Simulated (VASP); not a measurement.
# BiClO (P4/nmm) in VASP: settings compared

The runs below take BiClO through single point, relaxation of cell and atoms, with PBE, AM05, BLYP+D4.

All numbers are computed with VASP 6.6.1; they aren't measurements. Logs are shortened: lines on timing, memory, paths and dates and some standing lists are left out, and cuts for length are marked.

**1. The crystal as given**

The structure is tetragonal, space group P4/nmm (No. 129). Conventional cell: a = 3.886 Å, b = 3.886 Å, c = 7.349 Å, α = 90.00°, β = 90.00°, γ = 90.00°. Around Bi (site symmetry 4mm) lie 4 O at 2.31 Å. Cl (site symmetry 4mm) is surrounded by 5 Bi at 3.06 to 3.50 Å and 4 O at 3.24 Å and 4 Cl at 3.50 Å. Around O (site symmetry -4m2) lie 4 Bi at 2.31 Å.

**2. Single point, PBE**

File INCAR:

```
PREC = Accurate ; ENCUT = 520
EDIFF = 1E-6 ; ISMEAR = 0
SIGMA = 0.011 ; LREAL = False
LASPH = True ; NELM = 80
ALGO = Normal ; ISIF = 2
LWAVE = False ; LCHARG = False
GGA = PE ; NBANDS = 37
```

File KPOINTS:

```
regular mesh
0
Gamma
  7 7 4
```

File POSCAR:

```
BiClO
1.0
    3.8855100000      0.0000000000      0.0000000000
    0.0000000000      3.8855100000      0.0000000000
    0.0000000000      0.0000000000      7.3489000000
Bi Cl O
2 2 2
Direct
    0.0000000000      0.5000000000      0.6709600000
    0.5000000000      0.0000000000      0.3290400000
    0.5000000000      0.0000000000      0.8528000000
    0.0000000000      0.5000000000      0.1472000000
    0.5000000000      0.5000000000      0.5000000000
    0.0000000000      0.0000000000      0.5000000000
```

Potentials or basis: VASP PAW PBE potentials, release 64 (Bi_d, Cl, O).

On the command line:

```
$ cat potpaw_PBE.64/Bi_d/POTCAR potpaw_PBE.64/Cl/POTCAR potpaw_PBE.64/O/POTCAR > POTCAR
$ mpirun -np 1 vasp_std > vasp.out
```

OUTCAR:

```text
PREC = Accurate
   ENCUT = 520
   EDIFF = 1E-6
   ISMEAR = 0
   LREAL = False
   LASPH = True
   NELM = 80
   ISIF = 2
   GGA = PE

 ion  position               nearest neighbor table
   1  0.000  0.500  0.671-   5 2.31   6 2.31   6 2.31   5 2.31   3 3.06   3 3.06   3 3.06   3 3.06
                             2 3.72   2 3.72   2 3.72   2 3.72
   2  0.500  0.000  0.329-   5 2.31   6 2.31   5 2.31   6 2.31   4 3.06   4 3.06   4 3.06   4 3.06
                             1 3.72   1 3.72   1 3.72   1 3.72
   3  0.500  0.000  0.853-   1 3.06   1 3.06   1 3.06   1 3.06
   4  0.000  0.500  0.147-   2 3.06   2 3.06   2 3.06   2 3.06
   5  0.500  0.500  0.500-   1 2.31   2 2.31   2 2.31   1 2.31
   6  0.000  0.000  0.500-   1 2.31   2 2.31   1 2.31   2 2.31

  LATTYP: Found a simple tetragonal cell.
 ALAT       =     3.8855100000
 C/A-ratio  =     1.8913604649

  Lattice vectors:

 A1 = (   3.8855100000,   0.0000000000,   0.0000000000)
 A2 = (   0.0000000000,   3.8855100000,   0.0000000000)
 A3 = (   0.0000000000,   0.0000000000,   7.3489000000)

Analysis of symmetry for initial positions (statically):
=====================================================================
 Subroutine PRICEL returns:
 Original cell was already a primitive cell.

 Routine SETGRP: Setting up the symmetry group for a
 simple tetragonal supercell.

 Subroutine GETGRP returns: Found 16 space group operations
 (whereof  8 operations were pure point group operations)
 out of a pool of 16 trial point group operations.

The static configuration has the point symmetry D_2d.
 The point group associated with its full space group is D_4h.

Analysis of symmetry for dynamics (positions and initial velocities):
=====================================================================
 Subroutine PRICEL returns:
 Original cell was already a primitive cell.

 Routine SETGRP: Setting up the symmetry group for a
 simple tetragonal supercell.

 Subroutine GETGRP returns: Found 16 space group operations
 (whereof  8 operations were pure point group operations)
 out of a pool of 16 trial point group operations.

The dynamic configuration has the point symmetry D_2d.
 The point group associated with its full space group is D_4h.

 Subroutine INISYM returns: Found 16 space group operations
 (whereof  8 operations are pure point group operations),
 and found     1 'primitive' translations

----------------------------------------------------------------------------------------

                                     Primitive cell

  volume of cell :     110.9477

  direct lattice vectors                    reciprocal lattice vectors
     3.885510000  0.000000000  0.000000000     0.257366472  0.000000000  0.000000000
     0.000000000  3.885510000  0.000000000     0.000000000  0.257366472  0.000000000
     0.000000000  0.000000000  7.348900000     0.000000000  0.000000000  0.136074787

  length of vectors
     3.885510000  3.885510000  7.348900000     0.257366472  0.257366472  0.136074787

  position of ions in fractional coordinates (direct lattice)
     0.000000000  0.500000000  0.670960000
     0.500000000  0.000000000  0.329040000
     0.500000000  0.000000000  0.852800000
     0.000000000  0.500000000  0.147200000
     0.500000000  0.500000000  0.500000000
     0.000000000  0.000000000  0.500000000

  ion indices of the primitive-cell ions
   primitive index   ion index
                 1           1
                 2           2
                 3           3
                 4           4
                 5           5
                 6           6

----------------------------------------------------------------------------------------

 KPOINTS: regular mesh

Automatic generation of k-mesh.
 Grid dimensions read from file:
 generate k-points for:    7    7    4

 Generating k-lattice:

  Cartesian coordinates                     Fractional coordinates (reciprocal lattice)
     0.036766639  0.000000000  0.000000000     0.142857143  0.000000000  0.000000000
     0.000000000  0.036766639  0.000000000     0.000000000  0.142857143  0.000000000
     0.000000000  0.000000000  0.034018697     0.000000000  0.000000000  0.250000000

  Length of vectors
     0.036766639  0.036766639  0.034018697

  Shift w.r.t. Gamma in fractional coordinates (k-lattice)
     0.000000000  0.000000000  0.000000000

 Subroutine IBZKPT returns following result:
 ===========================================

 Found     30 irreducible k-points:

 Following reciprocal coordinates:
            Coordinates               Weight
  0.000000  0.000000  0.000000      1.000000
  0.142857  0.000000  0.000000      4.000000
  0.285714  0.000000  0.000000      4.000000
  0.428571  0.000000  0.000000      4.000000
  0.142857  0.142857  0.000000      4.000000
  0.285714  0.142857  0.000000      8.000000
[... 16 lines left out ...]
  0.285714  0.000000  0.500000      4.000000
  0.428571  0.000000  0.500000      4.000000
 [... further k-points ...]
   k-points           NKPTS =     30   k-points in BZ     NKDIM =     30   number of bands    NBANDS=     37
   number of dos      NEDOS =    301   number of ions     NIONS =      6
   total plane-waves  NPLWV =  50400
   dimension x,y,z NGX =    30 NGY =   30 NGZ =   56
   dimension x,y,z NGXF=    60 NGYF=   60 NGZF=  112
   ions per type =               2   2   2
   NGX,Y,Z   is equivalent  to a cutoff of  12.84, 12.84, 12.67 a.u.
   NGXF,Y,Z  is equivalent  to a cutoff of  25.67, 25.67, 25.34 a.u.
 SYSTEM =  unknown system
   PREC   = accura    normal or accurate (medium, high low for compatibility)
   ISTART =      0    job   : 0-new  1-cont  2-samecut
   ICHARG =      2    charge: 1-file 2-atom 10-const
   ISPIN  =      1    spin polarized calculation?
   LNONCOLLINEAR =      F non collinear calculations
   LSORBIT =      F    spin-orbit coupling
   LASPH  =      T    aspherical Exc in radial PAW
   ENCUT  =  520.0 eV  38.22 Ry    6.18 a.u.   7.22  7.22 13.66*2*pi/ulx,y,z
   NELM   =     80;   NELMIN=  2; NELMDL= -5     # of ELM steps
   EDIFF  = 0.1E-05   stopping-criterion for ELM
   LREAL  =      F    real-space projection
   EDIFFG = 0.1E-04   stopping-criterion for IOM
   NSW    =      0    number of steps for IOM
   IBRION =     -1    ionic relax: 0-MD 1-quasi-New 2-CG
   NFREE  =      0    steps in history (QN), initial steepest desc. (CG)
   ISIF   =      2    stress and relaxation
   ISYM   =      2    0-nonsym 1-usesym 2-fastsym
   POTIM  = 0.5000    time-step for ionic-motion
   TEBEG  =    0.0;   TEEND  =   0.0 temperature during run
   PSTRESS=    0.0 pullay stress
   NELECT =      56.0000    total number of electrons
   NUPDOWN=      -1.0000    fix difference up-down
   EMIN   =  10.00;   EMAX   =-10.00  energy-range for DOS
   EFERMI =   0.00;   METHOD = LEGACY
   ISMEAR =     0;   SIGMA  =   0.01  broadening in eV -4-tet -1-fermi 0-gaus
   EFERMI_NEDOS =   21; number of points for ismear=-14 and -15
   IALGO  =     38    algorithm
   IMIX   =      4    mixing-type and parameters
     AMIX     =   0.40;   BMIX     =  1.00
     AMIX_MAG =   1.60;   BMIX_MAG =  1.00
  volume/ion in A,a.u.               =      18.49       124.79
  Fermi-wavevector in a.u.,A,eV,Ry     =   1.303461  2.463184 23.116442  1.699011
  Thomas-Fermi vector in A             =   2.434462
   LORBIT       =      0    0 simple, 1 ext, 2 COOP (PROOUT), +10 PAW based schemes
   GGA     = PE    functional components
   LHFCALC =     F    Hartree Fock is set to
   AEXX    =    0.0000 exact exchange contribution
   IVDW    =     0    specifies the selected vdW correction
   LEPSILON=     F    determine dielectric tensor
   LRPA    =     F    only Hartree local field effects (RPA)
 non-spin polarized calculation
 Gauss-broadening in eV      SIGMA  =   0.01
  energy-cutoff  :      520.00
  volume of cell :      110.95
 maximum number of plane-waves:      3004
 NGX is ok and might be reduce to    30
   NGX = 15   NGY = 15   NGZ = 27

 number of electron      55.9999991 magnetization

 Free energy of the ion-electron system (eV)
  ---------------------------------------------------
  ext. energy  EPLUGINS =         0.00000000
  ---------------------------------------------------
  free energy    TOTEN  =       -28.80418833 eV

  energy without entropy =      -28.80418833  energy(sigma->0) =      -28.80418833

 E-fermi :   4.9481     XC(G=0): -10.3099

 val. band max:        4.8147873415   @ k =   0.4286   0.0000   0.5000
 cond. band min:       7.4486328923   @ k =   0.0000   0.0000   0.5000
 fundamental gap:      2.6338455508
 Fermi energy:         4.9480992619

 k-point     1 :       0.0000    0.0000    0.0000
  band No.  band energies     occupation
      1     -17.1420      2.00000
      2     -16.9386      2.00000
      3     -16.9386      2.00000
      4     -16.9324      2.00000
      5     -16.9310      2.00000
      6     -16.8972      2.00000
[... 29 lines left out ...]
     36      14.0816      0.00000
     37      14.2718      0.00000

 k-point     2 :       0.1429    0.0000    0.0000
  band No.  band energies     occupation
      1     -17.1352      2.00000
      2     -16.9388      2.00000
      3     -16.9368      2.00000
      4     -16.9290      2.00000
      5     -16.9220      2.00000
      6     -16.8970      2.00000
[... 29 lines left out ...]
     36      14.3349      0.00000
     37      14.4696      0.00000

 k-point     3 :       0.2857    0.0000    0.0000
  band No.  band energies     occupation
      1     -17.1190      2.00000
      2     -16.9746      2.00000
      3     -16.9350      2.00000
      4     -16.9323      2.00000
      5     -16.9114      2.00000
      6     -16.9036      2.00000
[... 29 lines left out ...]
     36      14.3803      0.00000
     37      15.0539      0.00000

 k-point     4 :       0.4286    0.0000    0.0000
  band No.  band energies     occupation
      1     -17.0920      2.00000
      2     -17.0435      2.00000
      3     -16.9270      2.00000
      4     -16.9261      2.00000
      5     -16.9182      2.00000
      6     -16.9171      2.00000
[... 29 lines left out ...]
     36      14.6811      0.00000
     37      14.7396      0.00000
[... 683 lines left out ...]
      1     -17.1352      2.00000
      2     -16.9390      2.00000
      3     -16.9366      2.00000
      4     -16.9290      2.00000
      5     -16.9213      2.00000
      6     -16.8968      2.00000
[... 29 lines left out ...]
     36      14.2568      0.00000
     37      15.9009      0.00000

 k-point    23 :       0.2857    0.0000    0.5000
  band No.  band energies     occupation
      1     -17.1190      2.00000
      2     -16.9746      2.00000
      3     -16.9355      2.00000
      4     -16.9322      2.00000
      5     -16.9118      2.00000
      6     -16.9038      2.00000
[... 29 lines left out ...]
     36      15.5332      0.00000
     37      15.6630      0.00000

 k-point    24 :       0.4286    0.0000    0.5000
  band No.  band energies     occupation
      1     -17.0920      2.00000
      2     -17.0436      2.00000
      3     -16.9276      2.00000
      4     -16.9262      2.00000
      5     -16.9188      2.00000
      6     -16.9172      2.00000
[... 29 lines left out ...]
     36      15.3542      0.00000
     37      15.7501      0.00000

 [... further k-points ...]
[... 5 lines left out ...]
  --------------------------------------------------------------------------------------
  -------------------------------------------------------------------------------------
  Total        2.9551381      2.9551381      2.8017738      0.0000000      0.0000000      0.0000000
  in kB       42.6746498     42.6746498     40.4599415      0.0000000      0.0000000      0.0000000
  external PRESSURE =      41.9364137 kB  Pullay stress =       0.0000000 kB

 VOLUME and BASIS-vectors are now :
 -----------------------------------------------------------------------------
  energy-cutoff  :      520.00
  volume of cell :      110.95
      direct lattice vectors                 reciprocal lattice vectors
     3.885510000  0.000000000  0.000000000     0.257366472  0.000000000  0.000000000
     0.000000000  3.885510000  0.000000000     0.000000000  0.257366472  0.000000000
     0.000000000  0.000000000  7.348900000     0.000000000  0.000000000  0.136074787

 POSITION                                       TOTAL-FORCE (eV/Angst)
 -----------------------------------------------------------------------------------
      0.00000      1.94276      4.93082         0.000000      0.000000      0.386330
      1.94276      0.00000      2.41808         0.000000     -0.000000     -0.386330
      1.94276      0.00000      6.26714         0.000000      0.000000      0.024913
      0.00000      1.94276      1.08176        -0.000000     -0.000000     -0.024913
      1.94276      1.94276      3.67445        -0.000000      0.000000      0.000000
      0.00000      0.00000      3.67445         0.000000     -0.000000      0.000000
 -----------------------------------------------------------------------------------
    total drift:                                0.000000      0.000000      0.000000

  FREE ENERGIE OF THE ION-ELECTRON SYSTEM (eV)
  ---------------------------------------------------
  free  energy   TOTEN  =       -28.8041883288 eV

  energy  without entropy=      -28.8041883288  energy(sigma->0) =      -28.80418833
```

Run time: 1.7 min. Hardware: 1 thread of Intel Xeon Platinum 8488C (Sapphire Rapids), shared host; peak memory 0.25 GiB.

What came out:

```
Free energy            : -28.8042 eV
Pressure               : 4.2 GPa
Largest force          : 0.386 eV/Å
Band gap on the k mesh : 2.63 eV, indirect (least direct gap 3.01 eV)
```

Forces in eV/Å, atoms in the order of the input:
```
Bi   0.000  0.000  0.386
Bi   0.000  0.000 -0.386
Cl   0.000  0.000  0.025
Cl   0.000  0.000 -0.025
O    0.000  0.000  0.000
O    0.000  0.000  0.000
```

Caveat: spin-orbit coupling is left out, which as a rule narrows the gap of such compounds by several tenths of an eV; an odd mesh through Γ misses points on the zone boundary, where band edges often lie. A hybrid or GW would open this gap; PBE tends to underestimate it.

(Part 1 of 3 ends here.)
